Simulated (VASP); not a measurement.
# KRb2RhF6 (Fm-3m) in VASP: single point with r2SCAN

Aim: the single point of KRb2RhF6 with r2SCAN.

All numbers are computed with VASP 6.6.1; they aren't measurements. Logs are shortened: lines on timing, memory, paths and dates and some standing lists are left out, and cuts for length are marked.

## (1) The cell of the first run

It takes space group Fm-3m (No. 225, cubic). The conventional cell has a = 8.789 Å, b = 8.789 Å, c = 8.789 Å, α = 90.00°, β = 90.00°, γ = 90.00°. Within 3.2 Å of K (site symmetry m-3m) lie 6 F at 2.43 Å. F (site symmetry 4mm) has 1 Rh at 1.97 Å and 1 K at 2.43 Å within 2.6 Å. Rh (site symmetry m-3m) has 6 F at 1.97 Å within 2.6 Å. Rb (site symmetry -43m) has 12 F at 3.12 Å and 4 K at 3.81 Å and 4 Rh at 3.81 Å within 4.1 Å.

## (2) Single point, r2SCAN

Contents of POSCAR:

```
KRb2RhF6
1.0
    0.0000000000      4.3945840000      4.3945840000
    4.3945840000      0.0000000000      4.3945840000
    4.3945840000      4.3945840000      0.0000000000
K F Rh Rb
1 6 1 2
Direct
    0.5000000000      0.5000000000      0.5000000000
    0.7760000000      0.2240000000      0.2240000000
    0.2240000000      0.7760000000      0.2240000000
    0.2240000000      0.7760000000      0.7760000000
    0.7760000000      0.2240000000      0.7760000000
    0.2240000000      0.2240000000      0.7760000000
    0.7760000000      0.7760000000      0.2240000000
    0.0000000000      0.0000000000      0.0000000000
    0.2500000000      0.2500000000      0.2500000000
    0.7500000000      0.7500000000      0.7500000000
```

Contents of INCAR.step1:

```
PREC = Accurate ; ENCUT = 770
ISMEAR = -1 ; SIGMA = 0.1
LREAL = F ; LASPH = T
NELM = 120 ; NBANDS = 54
GGA = PE ; ALGO = Normal
EDIFF = 1E-5 ; LWAVE = T
LCHARG = F ; GGA_COMPAT = F
```

Contents of INCAR.step2:

```
PREC = Accurate ; ENCUT = 770
EDIFF = 1E-6 ; ISMEAR = -1
SIGMA = 0.1 ; LREAL = F
LASPH = T ; NELM = 120
ALGO = Normal ; ISIF = 2
LWAVE = F ; LCHARG = T
METAGGA = R2SCAN ; LMIXTAU = T
LELF = T ; LVHAR = T
NBANDS = 54 ; ISTART = 1
GGA_COMPAT = F
```

Contents of KPOINTS:

```
regular mesh
0
Gamma
  5 5 5
```

Potentials or basis: VASP PAW PBE potentials, release 64 (K_sv, F, Rh_sv_GW, Rb_sv).

The run is started by

```console
$ cat potpaw_PBE.64/K_sv/POTCAR potpaw_PBE.64/F/POTCAR potpaw_PBE.64/Rh_sv_GW/POTCAR potpaw_PBE.64/Rb_sv/POTCAR > POTCAR
$ cp INCAR.step1 INCAR
$ mpirun -np 1 vasp_std > vasp.out
$ cp INCAR.step2 INCAR
$ mpirun -np 1 vasp_std > vasp.out
```

OUTCAR:

```text
PREC = Accurate
   ENCUT = 770
   EDIFF = 1E-6
   ISMEAR = -1
   LREAL = F
   LASPH = T
   NELM = 120
   ISIF = 2
   METAGGA = R2SCAN
   ISTART = 1

 ion  position               nearest neighbor table
   1  0.500  0.500  0.500-   2 2.43   3 2.43   4 2.43   5 2.43   6 2.43   7 2.43   9 3.81   9 3.81
                             9 3.81   9 3.81  10 3.81  10 3.81  10 3.81  10 3.81
   2  0.776  0.224  0.224-   8 1.97   1 2.43   9 3.12   9 3.12  10 3.12  10 3.12
   3  0.224  0.776  0.224-   8 1.97   1 2.43   9 3.12   9 3.12  10 3.12  10 3.12
   4  0.224  0.776  0.776-   8 1.97   1 2.43  10 3.12  10 3.12   9 3.12   9 3.12
   5  0.776  0.224  0.776-   8 1.97   1 2.43  10 3.12  10 3.12   9 3.12   9 3.12
   6  0.224  0.224  0.776-   8 1.97   1 2.43  10 3.12  10 3.12   9 3.12   9 3.12
   7  0.776  0.776  0.224-   8 1.97   1 2.43  10 3.12  10 3.12   9 3.12   9 3.12
   8  0.000  0.000  0.000-   2 1.97   3 1.97   4 1.97   5 1.97   6 1.97   7 1.97  10 3.81  10 3.81
                            10 3.81   9 3.81  10 3.81   9 3.81   9 3.81   9 3.81
   9  0.250  0.250  0.250-   2 3.12   3 3.12   2 3.12   3 3.12   4 3.12   7 3.12   4 3.12   5 3.12
                             6 3.12   7 3.12   5 3.12   6 3.12   1 3.81   8 3.81   8 3.81   8 3.81
  10  0.750  0.750  0.750-   4 3.12   5 3.12   5 3.12   4 3.12   3 3.12   7 3.12   2 3.12   7 3.12
                             6 3.12   3 3.12   2 3.12   6 3.12   1 3.81   8 3.81   1 3.81   8 3.81

  LATTYP: Found a face centered cubic cell.
 ALAT       =     8.7891680000

  Lattice vectors:

 A1 = (   0.0000000000,   4.3945840000,   4.3945840000)
 A2 = (   4.3945840000,   0.0000000000,   4.3945840000)
 A3 = (   4.3945840000,   4.3945840000,   0.0000000000)

Analysis of symmetry for initial positions (statically):
=====================================================================
 Subroutine PRICEL returns:
 Original cell was already a primitive cell.

 Routine SETGRP: Setting up the symmetry group for a
 face centered cubic supercell.

 Subroutine GETGRP returns: Found 48 space group operations
 (whereof 48 operations were pure point group operations)
 out of a pool of 48 trial point group operations.

The static configuration has the point symmetry O_h .

Analysis of symmetry for dynamics (positions and initial velocities):
=====================================================================
 Subroutine PRICEL returns:
 Original cell was already a primitive cell.

 Routine SETGRP: Setting up the symmetry group for a
 face centered cubic supercell.

 Subroutine GETGRP returns: Found 48 space group operations
 (whereof 48 operations were pure point group operations)
 out of a pool of 48 trial point group operations.

The dynamic configuration has the point symmetry O_h .

 Subroutine INISYM returns: Found 48 space group operations
 (whereof 48 operations are pure point group operations),
 and found     1 'primitive' translations

----------------------------------------------------------------------------------------

                                     Primitive cell

  volume of cell :     169.7397

  direct lattice vectors                    reciprocal lattice vectors
     0.000000000  4.394584000  4.394584000    -0.113776412  0.113776412  0.113776412
     4.394584000  0.000000000  4.394584000     0.113776412 -0.113776412  0.113776412
     4.394584000  4.394584000  0.000000000     0.113776412  0.113776412 -0.113776412

  length of vectors
     6.214880294  6.214880294  6.214880294     0.197066526  0.197066526  0.197066526

  position of ions in fractional coordinates (direct lattice)
     0.500000000  0.500000000  0.500000000
     0.776000000  0.224000000  0.224000000
     0.224000000  0.776000000  0.224000000
     0.224000000  0.776000000  0.776000000
     0.776000000  0.224000000  0.776000000
     0.224000000  0.224000000  0.776000000
     0.776000000  0.776000000  0.224000000
     0.000000000  0.000000000  0.000000000
     0.250000000  0.250000000  0.250000000
     0.750000000  0.750000000  0.750000000

  ion indices of the primitive-cell ions
   primitive index   ion index
                 1           1
                 2           2
                 3           3
                 4           4
                 5           5
                 6           6
                 7           7
                 8           8
                 9           9
                10          10

----------------------------------------------------------------------------------------

 KPOINTS: regular mesh

Automatic generation of k-mesh.
 Grid dimensions read from file:
 generate k-points for:    5    5    5

 Generating k-lattice:

  Cartesian coordinates                     Fractional coordinates (reciprocal lattice)
    -0.022755282  0.022755282  0.022755282     0.200000000  0.000000000  0.000000000
     0.022755282 -0.022755282  0.022755282     0.000000000  0.200000000  0.000000000
     0.022755282  0.022755282 -0.022755282     0.000000000  0.000000000  0.200000000

  Length of vectors
     0.039413305  0.039413305  0.039413305

  Shift w.r.t. Gamma in fractional coordinates (k-lattice)
     0.000000000  0.000000000  0.000000000

 Subroutine IBZKPT returns following result:
 ===========================================

 Found     10 irreducible k-points:

 Following reciprocal coordinates:
            Coordinates               Weight
  0.000000  0.000000  0.000000      1.000000
  0.200000  0.000000  0.000000      8.000000
  0.400000  0.000000  0.000000      8.000000
  0.200000  0.200000  0.000000      6.000000
  0.400000  0.200000  0.000000     24.000000
 -0.400000  0.200000  0.000000     24.000000
 -0.200000  0.200000  0.000000     12.000000
  0.400000  0.400000  0.000000      6.000000
 -0.400000  0.400000  0.000000     12.000000
 -0.400000  0.400000  0.200000     24.000000
   k-points           NKPTS =     10   k-points in BZ     NKDIM =     10   number of bands    NBANDS=     54
   number of dos      NEDOS =    301   number of ions     NIONS =     10
   total plane-waves  NPLWV = 175616
   dimension x,y,z NGX =    56 NGY =   56 NGZ =   56
   dimension x,y,z NGXF=   112 NGYF=  112 NGZF=  112
   ions per type =               1   6   1   2
   NGX,Y,Z   is equivalent  to a cutoff of  14.98, 14.98, 14.98 a.u.
   NGXF,Y,Z  is equivalent  to a cutoff of  29.96, 29.96, 29.96 a.u.
 SYSTEM =  unknown system
   PREC   = accura    normal or accurate (medium, high low for compatibility)
   ISTART =      1    job   : 0-new  1-cont  2-samecut
   ICHARG =      0    charge: 1-file 2-atom 10-const
   ISPIN  =      1    spin polarized calculation?
   LNONCOLLINEAR =      F non collinear calculations
   LSORBIT =      F    spin-orbit coupling
   LASPH  =      T    aspherical Exc in radial PAW
   ENCUT  =  770.0 eV  56.59 Ry    7.52 a.u.  14.06 14.06 14.06*2*pi/ulx,y,z
   NELM   =    120;   NELMIN=  2; NELMDL=  0     # of ELM steps
   EDIFF  = 0.1E-05   stopping-criterion for ELM
   LREAL  =      F    real-space projection
   EDIFFG = 0.1E-04   stopping-criterion for IOM
   NSW    =      0    number of steps for IOM
   IBRION =     -1    ionic relax: 0-MD 1-quasi-New 2-CG
   NFREE  =      0    steps in history (QN), initial steepest desc. (CG)
   ISIF   =      2    stress and relaxation
   ISYM   =      2    0-nonsym 1-usesym 2-fastsym
   POTIM  = 0.5000    time-step for ionic-motion
   TEBEG  =    0.0;   TEEND  =   0.0 temperature during run
   PSTRESS=    0.0 pullay stress
   NELECT =      86.0000    total number of electrons
   NUPDOWN=      -1.0000    fix difference up-down
   EMIN   =  10.00;   EMAX   =-10.00  energy-range for DOS
   EFERMI =   0.00;   METHOD = LEGACY
   ISMEAR =    -1;   SIGMA  =   0.10  broadening in eV -4-tet -1-fermi 0-gaus
   EFERMI_NEDOS =   21; number of points for ismear=-14 and -15
   IALGO  =     38    algorithm
   IMIX   =      4    mixing-type and parameters
     AMIX     =   0.40;   BMIX     =  1.00
     AMIX_MAG =   1.60;   BMIX_MAG =  1.00
  volume/ion in A,a.u.               =      16.97       114.55
  Fermi-wavevector in a.u.,A,eV,Ry     =   1.305108  2.466297 23.174907  1.703308
  Thomas-Fermi vector in A             =   2.435999
   LORBIT       =      0    0 simple, 1 ext, 2 COOP (PROOUT), +10 PAW based schemes
   METAGGA = R2SCAN    functional components
   LHFCALC =     F    Hartree Fock is set to
   AEXX    =    0.0000 exact exchange contribution
   IVDW    =     0    specifies the selected vdW correction
   LEPSILON=     F    determine dielectric tensor
   LRPA    =     F    only Hartree local field effects (RPA)
 non-spin polarized calculation
  energy-cutoff  :      770.00
  volume of cell :      169.74
 maximum number of plane-waves:      8291
   NGX = 29   NGY = 29   NGZ = 29

 number of electron      85.9999993 magnetization

 Free energy of the ion-electron system (eV)
  ---------------------------------------------------
  ext. energy  EPLUGINS =         0.00000000
  ---------------------------------------------------
  free energy    TOTEN  =      -102.03037353 eV

  energy without entropy =     -102.03037051  energy(sigma->0) =     -102.03037202

 E-fermi :   1.8044     XC(G=0):  -9.6077

 val. band max:        0.2892462074   @ k =   0.4000   0.4000   0.0000
 cond. band min:       3.2201745951   @ k =  -0.4000   0.4000   0.0000
 fundamental gap:      2.9309283877
 Fermi energy:         1.8043925996

 k-point     1 :       0.0000    0.0000    0.0000
  band No.  band energies     occupation
      1     -80.1466      2.00000
      2     -47.2343      2.00000
      3     -47.2343      2.00000
      4     -47.2342      2.00000
      5     -28.7269      2.00000
      6     -26.0544      2.00000
[... 46 lines left out ...]
     53       9.1074      0.00000
     54       9.1074      0.00000
[... 511 lines left out ...]
     53       9.3002      0.00000
     54       9.7184      0.00000

------------------------ aborting loop because EDIFF is reached ----------------------------------------

  FORCE on cell =-STRESS in cart. coord.  units (eV):
  Direction    XX          YY          ZZ          XY          YZ          ZX
  --------------------------------------------------------------------------------------
  -------------------------------------------------------------------------------------
  Total        2.0143285      2.0143285      2.0143285      0.0000000     -0.0000000      0.0000000
  in kB       19.0133030     19.0133030     19.0133030      0.0000000     -0.0000000      0.0000000
  external PRESSURE =      19.0133030 kB  Pullay stress =       0.0000000 kB

 VOLUME and BASIS-vectors are now :
 -----------------------------------------------------------------------------
  energy-cutoff  :      770.00
  volume of cell :      169.74
      direct lattice vectors                 reciprocal lattice vectors
     0.000000000  4.394584000  4.394584000    -0.113776412  0.113776412  0.113776412
     4.394584000  0.000000000  4.394584000     0.113776412 -0.113776412  0.113776412
     4.394584000  4.394584000  0.000000000     0.113776412  0.113776412 -0.113776412

 POSITION                                       TOTAL-FORCE (eV/Angst)
 -----------------------------------------------------------------------------------
      4.39458      4.39458      4.39458         0.000000      0.000000      0.000000
      1.96877      4.39458      4.39458         0.030794      0.000000      0.000000
      4.39458      1.96877      4.39458         0.000000      0.030794      0.000000
      6.82039      4.39458      4.39458        -0.030794      0.000000      0.000000
      4.39458      6.82039      4.39458         0.000000     -0.030794      0.000000
      4.39458      4.39458      1.96877         0.000000      0.000000      0.030794
      4.39458      4.39458      6.82039         0.000000      0.000000     -0.030794
      0.00000      0.00000      0.00000         0.000000      0.000000      0.000000
      2.19729      2.19729      2.19729        -0.000000      0.000000     -0.000000
      6.59188      6.59188      6.59188         0.000000      0.000000      0.000000
 -----------------------------------------------------------------------------------
    total drift:                                0.000000      0.000000      0.000000

  FREE ENERGIE OF THE ION-ELECTRON SYSTEM (eV)
  ---------------------------------------------------
  free  energy   TOTEN  =      -102.0303735295 eV

  energy  without entropy=     -102.0303705141  energy(sigma->0) =     -102.03037202
```

Wall time 13 min (1 thread of Intel Xeon 6975P-C (Granite Rapids), shared host); peak memory 0.57 GiB.

Results:

```yaml
Free_energy: -102.0304 eV
Pressure: 1.9 GPa
Largest_force: 0.031 eV/Å
Band_gap_on_the_k_mesh: 2.93 eV
```

Forces in eV/Å, atoms in the order of the input:
```
K    0.000  0.000  0.000
F    0.031  0.000  0.000
F    0.000  0.031  0.000
F   -0.031  0.000  0.000
F    0.000 -0.031  0.000
F    0.000  0.000  0.031
F    0.000  0.000 -0.031
Rh   0.000  0.000  0.000
Rb   0.000  0.000  0.000
Rb   0.000  0.000  0.000
```

Levels at points of the mesh, in eV from the valence-band top:
| k point | band 39 | band 40 | band 41 | band 42 | band 43 | band 44 | band 45 | band 46 | band 47 | band 48 |
| --- | --- | --- | --- | --- | --- | --- | --- | --- | --- | --- |
| (0.00, 0.00, 0.00) | -3.14 | -3.14 | -0.12 | -0.12 | -0.12 | 3.00 | 3.01 | 4.72 | 7.06 | 7.06 |

Caveat: the PAW data sets were made with another functional, which shifts forces and pressure a little; an odd mesh through Γ misses points on the zone boundary, where band edges can lie.
